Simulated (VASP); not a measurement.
# SrGaSnH (P3m1) in VASP: a series of runs

The runs below take SrGaSnH through single point, with PBE.

Everything below comes from runs of VASP 6.6.1. Logs are shortened: lines on timing, memory, paths and dates and some standing lists are left out, and cuts for length are marked.

## 1. Starting point

It takes space group P3m1 (No. 156, trigonal). The conventional cell has a = 4.483 Å, b = 4.483 Å, c = 5.191 Å, α = 90.00°, β = 90.00°, γ = 120.00°. Sn (site symmetry 3m) has 3 Ga at 2.70 Å as nearest neighbours. Around Sr (site symmetry 3m) lie 3 H at 2.61 Å. Ga (site symmetry 3m) is surrounded by 1 H at 1.74 Å. Around H (site symmetry 3m) lie 1 Ga at 1.74 Å.

## 2. Single point, PBE

The input, INCAR:

```
PREC = Accurate
ENCUT = 500
EDIFF = 1E-6
ISMEAR = 0
SIGMA = 0.02
LREAL = F
LASPH = T
NELM = 100
ALGO = Fast
ISIF = 2
LWAVE = F
LCHARG = F
GGA = PE
NBANDS = 27
```

The input, KPOINTS:

```
Automatic mesh
0
Gamma
  3 3 3
```

The input, POSCAR:

```
SrGaSnH
1.0
    4.4829000000      0.0000000000      0.0000000000
   -2.2414500000      3.8823052826      0.0000000000
    0.0000000000      0.0000000000      5.1912000000
Sn Sr Ga H
1 1 1 1
Direct
    0.3333333333      0.6666666667      0.4521000000
    0.0000000000      0.0000000000      0.0000000000
    0.6666666667      0.3333333333      0.6006000000
    0.6666666667      0.3333333333      0.9366000000
```

Potentials or basis: VASP PAW PBE potentials, release 64 (Sn_d_GW, Sr_sv_GW, Ga_d_GW, H_GW).

Launch:

```
$ cat potpaw_PBE.64/Sn_d_GW/POTCAR potpaw_PBE.64/Sr_sv_GW/POTCAR potpaw_PBE.64/Ga_d_GW/POTCAR potpaw_PBE.64/H_GW/POTCAR > POTCAR
$ mpirun -np 1 vasp_std > vasp.out
```

OUTCAR:

```text
PREC = Accurate
   ENCUT = 500
   EDIFF = 1E-6
   ISMEAR = 0
   LREAL = F
   LASPH = T
   NELM = 100
   ISIF = 2
   GGA = PE

 ion  position               nearest neighbor table
   1  0.333  0.667  0.452-   3 2.70   3 2.70   3 2.70
   2  0.000  0.000  0.000-
   3  0.667  0.333  0.601-   4 1.74   1 2.70   1 2.70   1 2.70
   4  0.667  0.333  0.937-   3 1.74

  LATTYP: Found a hexagonal cell.
 ALAT       =     4.4829000000
 C/A-ratio  =     1.1580004015

  Lattice vectors:

 A1 = (   4.4829000000,   0.0000000000,   0.0000000000)
 A2 = (  -2.2414500000,   3.8823052826,   0.0000000000)
 A3 = (   0.0000000000,   0.0000000000,   5.1912000000)

Analysis of symmetry for initial positions (statically):
=====================================================================
 Subroutine PRICEL returns:
 Original cell was already a primitive cell.

 Routine SETGRP: Setting up the symmetry group for a
 hexagonal supercell.

 Subroutine GETGRP returns: Found  6 space group operations
 (whereof  6 operations were pure point group operations)
 out of a pool of 24 trial point group operations.

The static configuration has the point symmetry C_3v.

Analysis of symmetry for dynamics (positions and initial velocities):
=====================================================================
 Subroutine PRICEL returns:
 Original cell was already a primitive cell.

 Routine SETGRP: Setting up the symmetry group for a
 hexagonal supercell.

 Subroutine GETGRP returns: Found  6 space group operations
 (whereof  6 operations were pure point group operations)
 out of a pool of 24 trial point group operations.

The dynamic configuration has the point symmetry C_3v.

 Subroutine INISYM returns: Found  6 space group operations
 (whereof  6 operations are pure point group operations),
 and found     1 'primitive' translations

----------------------------------------------------------------------------------------

                                     Primitive cell

  volume of cell :      90.3476

  direct lattice vectors                    reciprocal lattice vectors
     4.482900000  0.000000000  0.000000000     0.223069888  0.128789460  0.000000000
    -2.241450000  3.882305283  0.000000000     0.000000000  0.257578920  0.000000000
     0.000000000  0.000000000  5.191200000     0.000000000  0.000000000  0.192633688

  length of vectors
     4.482900000  4.482900000  5.191200000     0.257578920  0.257578920  0.192633688

  position of ions in fractional coordinates (direct lattice)
     0.333333333  0.666666667  0.452100000
     0.000000000  0.000000000  0.000000000
     0.666666667  0.333333333  0.600600000
     0.666666667  0.333333333  0.936600000

  ion indices of the primitive-cell ions
   primitive index   ion index
                 1           1
                 2           2
                 3           3
                 4           4

----------------------------------------------------------------------------------------

 KPOINTS: Automatic mesh

Automatic generation of k-mesh.
 Grid dimensions read from file:
 generate k-points for:    3    3    3

 Generating k-lattice:

  Cartesian coordinates                     Fractional coordinates (reciprocal lattice)
     0.074356629  0.042929820  0.000000000     0.333333333  0.000000000  0.000000000
     0.000000000  0.085859640  0.000000000     0.000000000  0.333333333  0.000000000
     0.000000000  0.000000000  0.064211229     0.000000000  0.000000000  0.333333333

  Length of vectors
     0.085859640  0.085859640  0.064211229

  Shift w.r.t. Gamma in fractional coordinates (k-lattice)
     0.000000000  0.000000000  0.000000000

 Subroutine IBZKPT returns following result:
 ===========================================

 Found      7 irreducible k-points:

 Following reciprocal coordinates:
            Coordinates               Weight
  0.000000  0.000000  0.000000      1.000000
  0.333333  0.000000  0.000000      6.000000
  0.333333  0.333333  0.000000      2.000000
  0.000000  0.000000  0.333333      2.000000
  0.333333  0.000000  0.333333      6.000000
  0.000000  0.333333  0.333333      6.000000
  0.333333  0.333333  0.333333      4.000000
   k-points           NKPTS =      7   k-points in BZ     NKDIM =      7   number of bands    NBANDS=     27
   number of dos      NEDOS =    301   number of ions     NIONS =      4
   total plane-waves  NPLWV =  51840
   dimension x,y,z NGX =    36 NGY =   36 NGZ =   40
   dimension x,y,z NGXF=    72 NGYF=   72 NGZF=   80
   ions per type =               1   1   1   1
   NGX,Y,Z   is equivalent  to a cutoff of  13.35, 13.35, 12.81 a.u.
   NGXF,Y,Z  is equivalent  to a cutoff of  26.70, 26.70, 25.62 a.u.
 SYSTEM =  unknown system
   PREC   = accura    normal or accurate (medium, high low for compatibility)
   ISTART =      0    job   : 0-new  1-cont  2-samecut
   ICHARG =      2    charge: 1-file 2-atom 10-const
   ISPIN  =      1    spin polarized calculation?
   LNONCOLLINEAR =      F non collinear calculations
   LSORBIT =      F    spin-orbit coupling
   LASPH  =      T    aspherical Exc in radial PAW
   ENCUT  =  500.0 eV  36.75 Ry    6.06 a.u.   8.17  8.17  9.46*2*pi/ulx,y,z
   NELM   =    100;   NELMIN=  2; NELMDL= -5     # of ELM steps
   EDIFF  = 0.1E-05   stopping-criterion for ELM
   LREAL  =      F    real-space projection
   EDIFFG = 0.1E-04   stopping-criterion for IOM
   NSW    =      0    number of steps for IOM
   IBRION =     -1    ionic relax: 0-MD 1-quasi-New 2-CG
   NFREE  =      0    steps in history (QN), initial steepest desc. (CG)
   ISIF   =      2    stress and relaxation
   ISYM   =      2    0-nonsym 1-usesym 2-fastsym
   POTIM  = 0.5000    time-step for ionic-motion
   TEBEG  =    0.0;   TEEND  =   0.0 temperature during run
   PSTRESS=    0.0 pullay stress
   NELECT =      38.0000    total number of electrons
   NUPDOWN=      -1.0000    fix difference up-down
   EMIN   =  10.00;   EMAX   =-10.00  energy-range for DOS
   EFERMI =   0.00;   METHOD = LEGACY
   ISMEAR =     0;   SIGMA  =   0.02  broadening in eV -4-tet -1-fermi 0-gaus
   EFERMI_NEDOS =   21; number of points for ismear=-14 and -15
   IALGO  =     68    algorithm
   IMIX   =      4    mixing-type and parameters
     AMIX     =   0.40;   BMIX     =  1.00
     AMIX_MAG =   1.60;   BMIX_MAG =  1.00
  volume/ion in A,a.u.               =      22.59       152.42
  Fermi-wavevector in a.u.,A,eV,Ry     =   1.226584  2.317907 20.470069  1.504508
  Thomas-Fermi vector in A             =   2.361579
   LORBIT       =      0    0 simple, 1 ext, 2 COOP (PROOUT), +10 PAW based schemes
   GGA     = PE    functional components
   LHFCALC =     F    Hartree Fock is set to
   AEXX    =    0.0000 exact exchange contribution
   IVDW    =     0    specifies the selected vdW correction
   LEPSILON=     F    determine dielectric tensor
   LRPA    =     F    only Hartree local field effects (RPA)
 non-spin polarized calculation
 RMM-DIIS sequential band-by-band and
 Gauss-broadening in eV      SIGMA  =   0.02
  energy-cutoff  :      500.00
  volume of cell :       90.35
 maximum number of plane-waves:      2306
 NGX is ok and might be reduce to    36
   NGX = 17   NGY = 17   NGZ = 19

 number of electron      38.0000003 magnetization

 Free energy of the ion-electron system (eV)
  ---------------------------------------------------
  ext. energy  EPLUGINS =         0.00000000
  ---------------------------------------------------
  free energy    TOTEN  =       -17.98141144 eV

  energy without entropy =      -17.98141144  energy(sigma->0) =      -17.98141144

 E-fermi :   4.4277     XC(G=0):  -9.4707

 val. band max:        4.2443324426   @ k =   0.0000   0.0000   0.3333
 cond. band min:       4.9516503462   @ k =   0.3333   0.3333   0.0000
 fundamental gap:      0.7073179036
 Fermi energy:         4.4277294574

 k-point     1 :       0.0000    0.0000    0.0000
  band No.  band energies     occupation
      1     -31.4816      2.00000
      2     -16.6076      2.00000
      3     -16.6076      2.00000
      4     -16.5505      2.00000
      5     -16.5505      2.00000
      6     -16.5463      2.00000
[... 19 lines left out ...]
     26       8.5247      0.00000
     27       8.7866      0.00000

 k-point     2 :       0.3333    0.0000    0.0000
  band No.  band energies     occupation
      1     -31.4774      2.00000
      2     -16.6103      2.00000
      3     -16.6010      2.00000
      4     -16.5545      2.00000
      5     -16.5497      2.00000
      6     -16.5420      2.00000
[... 19 lines left out ...]
     26      10.3606      0.00000
     27      11.1805      0.00000

 k-point     3 :       0.3333    0.3333    0.0000
  band No.  band energies     occupation
      1     -31.4753      2.00000
      2     -16.6047      2.00000
      3     -16.6044      2.00000
      4     -16.5535      2.00000
      5     -16.5522      2.00000
      6     -16.5403      2.00000
[... 19 lines left out ...]
     26       9.9889      0.00000
     27      10.7045      0.00000

 k-point     4 :       0.0000    0.0000    0.3333
  band No.  band energies     occupation
      1     -31.4814      2.00000
      2     -16.6074      2.00000
      3     -16.6074      2.00000
      4     -16.5512      2.00000
      5     -16.5512      2.00000
      6     -16.5452      2.00000
[... 19 lines left out ...]
     26       9.5703      0.00000
     27      10.6454      0.00000

 k-point     5 :       0.3333    0.0000    0.3333
  band No.  band energies     occupation
      1     -31.4772      2.00000
      2     -16.6106      2.00000
      3     -16.6010      2.00000
      4     -16.5538      2.00000
      5     -16.5508      2.00000
      6     -16.5407      2.00000
[... 19 lines left out ...]
     26      11.0195      0.00000
     27      11.3569      0.00000

 k-point     6 :       0.0000    0.3333    0.3333
  band No.  band energies     occupation
      1     -31.4772      2.00000
      2     -16.6103      2.00000
      3     -16.6011      2.00000
      4     -16.5538      2.00000
      5     -16.5507      2.00000
      6     -16.5407      2.00000
[... 19 lines left out ...]
     26       9.7157      0.00000
     27      10.5089      0.00000

 k-point     7 :       0.3333    0.3333    0.3333
  band No.  band energies     occupation
      1     -31.4751      2.00000
      2     -16.6050      2.00000
      3     -16.6049      2.00000
      4     -16.5537      2.00000
      5     -16.5518      2.00000
      6     -16.5388      2.00000
[... 19 lines left out ...]
     26      10.7109      0.00000
     27      11.2162      0.00000

------------------------ aborting loop because EDIFF is reached ----------------------------------------

  FORCE on cell =-STRESS in cart. coord.  units (eV):
  Direction    XX          YY          ZZ          XY          YZ          ZX
  --------------------------------------------------------------------------------------
  -------------------------------------------------------------------------------------
  Total        0.5274403      0.5274403     -0.6648482      0.0000000      0.0000000      0.0000000
  in kB        9.3533553      9.3533553    -11.7900747      0.0000000      0.0000000      0.0000000
  external PRESSURE =       2.3055453 kB  Pullay stress =       0.0000000 kB

 VOLUME and BASIS-vectors are now :
 -----------------------------------------------------------------------------
  energy-cutoff  :      500.00
  volume of cell :       90.35
      direct lattice vectors                 reciprocal lattice vectors
     4.482900000  0.000000000  0.000000000     0.223069888  0.128789460  0.000000000
    -2.241450000  3.882305283  0.000000000     0.000000000  0.257578920  0.000000000
     0.000000000  0.000000000  5.191200000     0.000000000  0.000000000  0.192633688

 POSITION                                       TOTAL-FORCE (eV/Angst)
 -----------------------------------------------------------------------------------
     -0.00000      2.58820      2.34694         0.000000     -0.000000     -0.090661
      0.00000      0.00000      0.00000         0.000000      0.000000     -0.012105
      2.24145      1.29410      3.11783        -0.000000      0.000000      0.124084
      2.24145      1.29410      4.86208         0.000000      0.000000     -0.021318
 -----------------------------------------------------------------------------------
    total drift:                                0.000003     -0.000002     -0.000186

  FREE ENERGIE OF THE ION-ELECTRON SYSTEM (eV)
  ---------------------------------------------------
  free  energy   TOTEN  =       -17.9814114403 eV

  energy  without entropy=      -17.9814114403  energy(sigma->0) =      -17.98141144
```

Run time: 73 s. Hardware: 1 thread of AMD EPYC 9R45 (Zen 5), shared host; peak memory 0.22 GiB.

Results:

- Free energy: -17.9814 eV
- Pressure: 0.2 GPa
- Largest force: 0.124 eV/Å
- Band gap on the k mesh: 0.71 eV, indirect (least direct gap 0.95 eV)

Forces on the atoms (eV/Å):
```
Sn   0.000  0.000 -0.091
Sr   0.000  0.000 -0.012
Ga   0.000  0.000  0.124
H    0.000  0.000 -0.021
```

Stress tensor (GPa, compression positive):
```
 0.94  0.00  0.00
 0.00  0.94  0.00
 0.00  0.00 -1.18
```

Levels at points of the mesh, in eV from the valence-band top:
```
           k point  band 15  band 16  band 17  band 18  band 19  band 20  band 21  band 22  band 23  band 24
(0.00, 0.00, 0.00)    -9.58    -4.69    -1.76    -0.39    -0.39     0.86     3.10     3.10     3.50     3.89
```

Caveat: the k mesh is coarse (spacing up to 0.54 Å⁻¹), so the values aren't converged; the cutoff is under 1.25 times the usual one of these potentials, so pressure, stress and relaxed cells hold a basis-set (Pulay) error; spin-orbit coupling is left out, which moves the levels of the heavy elements; an odd mesh through Γ misses points on the zone boundary, where band edges often lie.

## 3. Single point, PBE

The input, INCAR:

```
ALGO = Normal ; EDIFF = 1E-7
ENCUT = 450 ; GGA = PE
ISIF = 2 ; ISMEAR = 0
LASPH = True ; LCHARG = False
LREAL = False ; LWAVE = False
NBANDS = 27 ; NELM = 80
PREC = Accurate ; SIGMA = 0.02
```

The input, KPOINTS:

```
k-points
0
Gamma
  3 3 2
```

POSCAR is that of step 2.

Potentials or basis: VASP PAW PBE potentials, release 64 (Sn_d_GW, Sr_sv_GW, Ga_d_GW, H_GW).

Launch:

```
$ cat potpaw_PBE.64/Sn_d_GW/POTCAR potpaw_PBE.64/Sr_sv_GW/POTCAR potpaw_PBE.64/Ga_d_GW/POTCAR potpaw_PBE.64/H_GW/POTCAR > POTCAR
$ mpirun -np 1 vasp_std > vasp.out
```

Wall time 20 s (1 thread of Intel Xeon 6975P-C (Granite Rapids), shared host); peak memory 0.2 GiB.

The run converged. Its results:

- Free energy: -17.9347 eV
- Largest force: 0.119 eV/Å
- Band gap on the k mesh: 0.39 eV, direct

Forces in eV/Å, atoms in the order of the input:
```
Sn   0.000  0.000 -0.076
Sr   0.000  0.000 -0.064
Ga   0.000  0.000  0.119
H    0.000  0.000  0.021
```

Levels at points of the mesh, in eV from the valence-band top:
| k point | band 16 | band 17 | band 18 | band 19 | band 20 | band 21 | band 22 | band 23 |
| --- | --- | --- | --- | --- | --- | --- | --- | --- |
| (0.00, 0.00, 0.00) | -4.88 | -1.97 | -0.59 | -0.59 | 0.66 | 2.90 | 2.90 | 3.29 |
| (0.00, 0.00, 0.50) | -6.34 | -0.37 | 0.00 | 0.00 | 0.39 | 1.37 | 1.37 | 2.53 |

Caveat: the k mesh is coarse (spacing up to 0.61 Å⁻¹), so the values aren't converged; the cutoff is under 1.25 times the usual one of these potentials, so pressure, stress and relaxed cells hold a basis-set (Pulay) error; spin-orbit coupling is left out, which moves the levels of the heavy elements; an odd mesh through Γ misses points on the zone boundary, where band edges often lie.

## 4. The reference run

An earlier run on the cell as given: functional PBE; potentials or basis VASP PAW PBE potentials, release 64 (Sn_d, Sr_sv, Ga_d, H); cutoff 520 eV; k mesh 7 × 7 × 5; occupations fermi-dirac, width 0.05 eV; no spin polarisation.

* Pressure: 0.0 GPa
* Largest force: 0.016 eV/Å
* Band gap on the k mesh: 0.51 eV, indirect (least direct gap 0.67 eV)

## 5. The runs side by side

```tsv
potentials or basis	k mesh	cutoff (eV)	smearing	mesh quality	gap on the mesh (eV)	pressure (GPa)	largest force (eV/Å)
VASP PAW PBE potentials, release 64 (Sn_d_GW, Sr_sv_GW, Ga_d_GW, H_GW)	3 × 3 × 3	500	gaussian 0.02 eV	coarse	0.71	0.2	0.12
VASP PAW PBE potentials, release 64 (Sn_d_GW, Sr_sv_GW, Ga_d_GW, H_GW)	3 × 3 × 2	450	gaussian 0.02 eV	coarse	0.39	-	0.12
VASP PAW PBE potentials, release 64 (Sn_d, Sr_sv, Ga_d, H)	7 × 7 × 5	520	fermi-dirac 0.05 eV	not flagged	0.51	0.0	0.02
```

Alike in all rows: task single point; level PBE; no spin polarisation; cell as given.

Caveats: some runs use coarse meshes; spin-orbit coupling is left out, which moves the levels of the heavy elements; an odd mesh through Γ misses points on the zone boundary, where band edges often lie; the cutoff is under 1.25 times the usual one of these potentials, so pressure, stress and relaxed cells hold a basis-set (Pulay) error (some runs).

Absolute energies hang on the potentials; compare differences alone.
